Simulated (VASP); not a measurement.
## BaTi2As2O: pressure against volume scale, fitted and tested on a withheld row

System: BaTi2As2O, 1 Ba, 2 Ti, 2 As and 1 O in the cell, space group P4/mmm. From the study “A VASP study of BaTi2As2O (PBEsol): structure first, properties next”.

Method: PBEsol, no spin polarisation; plane waves and PAW (Ba_sv, Ti_sv, As, O) (VASP 6.6.1). Settings shared by all rows: PAW release PBE 64, 6×6×3 k-mesh, ENCUT 520 eV, ISMEAR 0, SIGMA 0.05 eV. Spin-orbit coupling is left out, and with elements this heavy it would split and shift bands near the Fermi level. The k-sampling is coarse for a metal, so the Fermi level, pressures and the shape of the cell carry errors. Magnetism was not tested. No search among competing phases was made, and a listed structure need not be the one stable at ambient conditions. All values are for a static lattice at zero temperature.

The table, with one value held back:

```csv
volume scale,pressure (GPa)
0.94,7.24
0.96,4.55
0.98,2.13
1,-0.04
1.02,-2.00
1.04,-3.76
1.06,?
```

What pressure should the row at volume scale = 1.06 hold? Fit a suitable law to the other rows.

**Law.** The bulk modulus is B = −dP/d ln V, and it changes with volume, so the pressure is fitted as a parabola in u = ln(V/1). In symbols, P = c0 + c1 u + c2 u², with pressure in GPa.

**Fit.** Least squares on 6 rows gives c0 = -0.047945, c1 = -103.485 and c2 = 229.445.

```csv
volume scale,u,computed,fit,computed − fit
0.94,-0.061875,7.24,7.234,0.006
0.96,-0.040822,4.55,4.559,-0.009
0.98,-0.020203,2.13,2.136,-0.006
1,0,-0.04,-0.048,0.008
1.02,0.019803,-2.00,-2.007,0.007
1.04,0.039221,-3.76,-3.754,-0.006
```

At V = 1, where u = 0, the slope gives B = −dP/d ln V = 103 GPa. The fit crosses zero pressure at u = -4.6e-4, V = 0.9995.

Shape and fractional positions are held, so this modulus can lie above that of a cell free to relax.

**Prediction.** At volume scale = 1.06, u = 0.058269, so the law predicts -5.299 GPa. The computed value is -5.34 GPa, 0.041 below the prediction (0.8 % of it). The row lies beyond the fitted rows, so this is an extrapolation. The miss is 5.7 times the rms residual of the fit, 0.007.

Wall times in the study that this comes from, which may hold more runs than are used here (VASP, SCF, PBEsol, BaTi2As2O, 6 atoms, k-mesh 6×6×3, cutoff 520 eV): 7 runs, 21 to 26 s each, on 4 MPI ranks of AMD EPYC 7R43 (Zen 3), shared host.

[Lines on the potential files, build, host, timing and source positions are cut from VASP's logs without a mark.]

[Logs are printed without paths, hosts, clocks, repeated set-up lines and the standing remarks that a program may print on its own settings, such as how far it seeks lower states.]

[Hosts, paths, dates, database ids (printed as entryN), source tags and the programs' standing remarks are cut or masked in the printed files.]

[A measured line is paired with the nearest computed mode of its activity, which favours agreement.]

[In band tables of VASP the shares of atoms and orbitals are scaled to a sum of 1 inside the atoms' spheres.]
